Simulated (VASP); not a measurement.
Wanted: the native input for a VASP 6.6.1 run.

| Property | Result |
| --- | --- |
| Task | single point |
| Functional | r2SCAN |
| Potentials or basis | VASP PAW PBE potentials, release 64 (Li_sv, Mg) |
| Cutoff | 520 eV |
| k mesh | 7 × 7 × 7 |
| Occupations | fermi-dirac, width 0.15 eV |
| Spin | no spin polarisation |
| Dipole correction | no |
| Further INCAR settings | ALGO = Normal; EDIFF = 1e-07; NBANDS = 10 |

LiMg:

```xyz
2
Lattice="3.5256 0.0000 0.0000 0.0000 3.5256 0.0000 0.0000 0.0000 3.5256" Properties=species:S:1:pos:R:3 pbc="T T T"
Li    0.0000    0.0000    0.0000
Mg    1.7628    1.7628    1.7628
```

The cell comes from a database or a generator and needn't be the stable form of this composition.

These files were run (other wordings do the same):

POSCAR

```
LiMg
1.0
    3.5255731176      0.0000000000      0.0000000000
    0.0000000000      3.5255731176      0.0000000000
    0.0000000000      0.0000000000      3.5255731176
Li Mg
1 1
Direct
    0.0000000000      0.0000000000      0.0000000000
    0.5000000000      0.5000000000      0.5000000000
```

INCAR.step1

```
ALGO = Normal
EDIFF = 1E-4
ENCUT = 520
GGA = PE
ISMEAR = -1
LASPH = True
LCHARG = False
LREAL = False
LWAVE = True
NBANDS = 10
NELM = 100
PREC = Accurate
SIGMA = 0.15
```

INCAR.step2

```
ALGO = Normal
EDIFF = 1E-7
ENCUT = 520
ISIF = 2
ISMEAR = -1
ISTART = 1
LASPH = True
LCHARG = False
LMIXTAU = True
LREAL = False
LWAVE = False
METAGGA = R2SCAN
NBANDS = 10
NELM = 100
PREC = Accurate
SIGMA = 0.15
```

KPOINTS

```
k-points
0
Gamma
  7 7 7
```

Potentials or basis: VASP PAW PBE potentials, release 64 (Li_sv, Mg).

Launch:

```bash
$ cat potpaw_PBE.64/Li_sv/POTCAR potpaw_PBE.64/Mg/POTCAR > POTCAR
$ cp INCAR.step1 INCAR
$ mpirun -np 1 vasp_std > vasp.out
$ cp INCAR.step2 INCAR
$ mpirun -np 1 vasp_std > vasp.out
```

Results of the run:

* Band gap on the k mesh: none (metal or under the smearing width)

It took 50 s on 1 thread of Intel(R) Xeon(R) Platinum 8488C (Sapphire Rapids), on a shared host, peak memory 0.16 GiB.
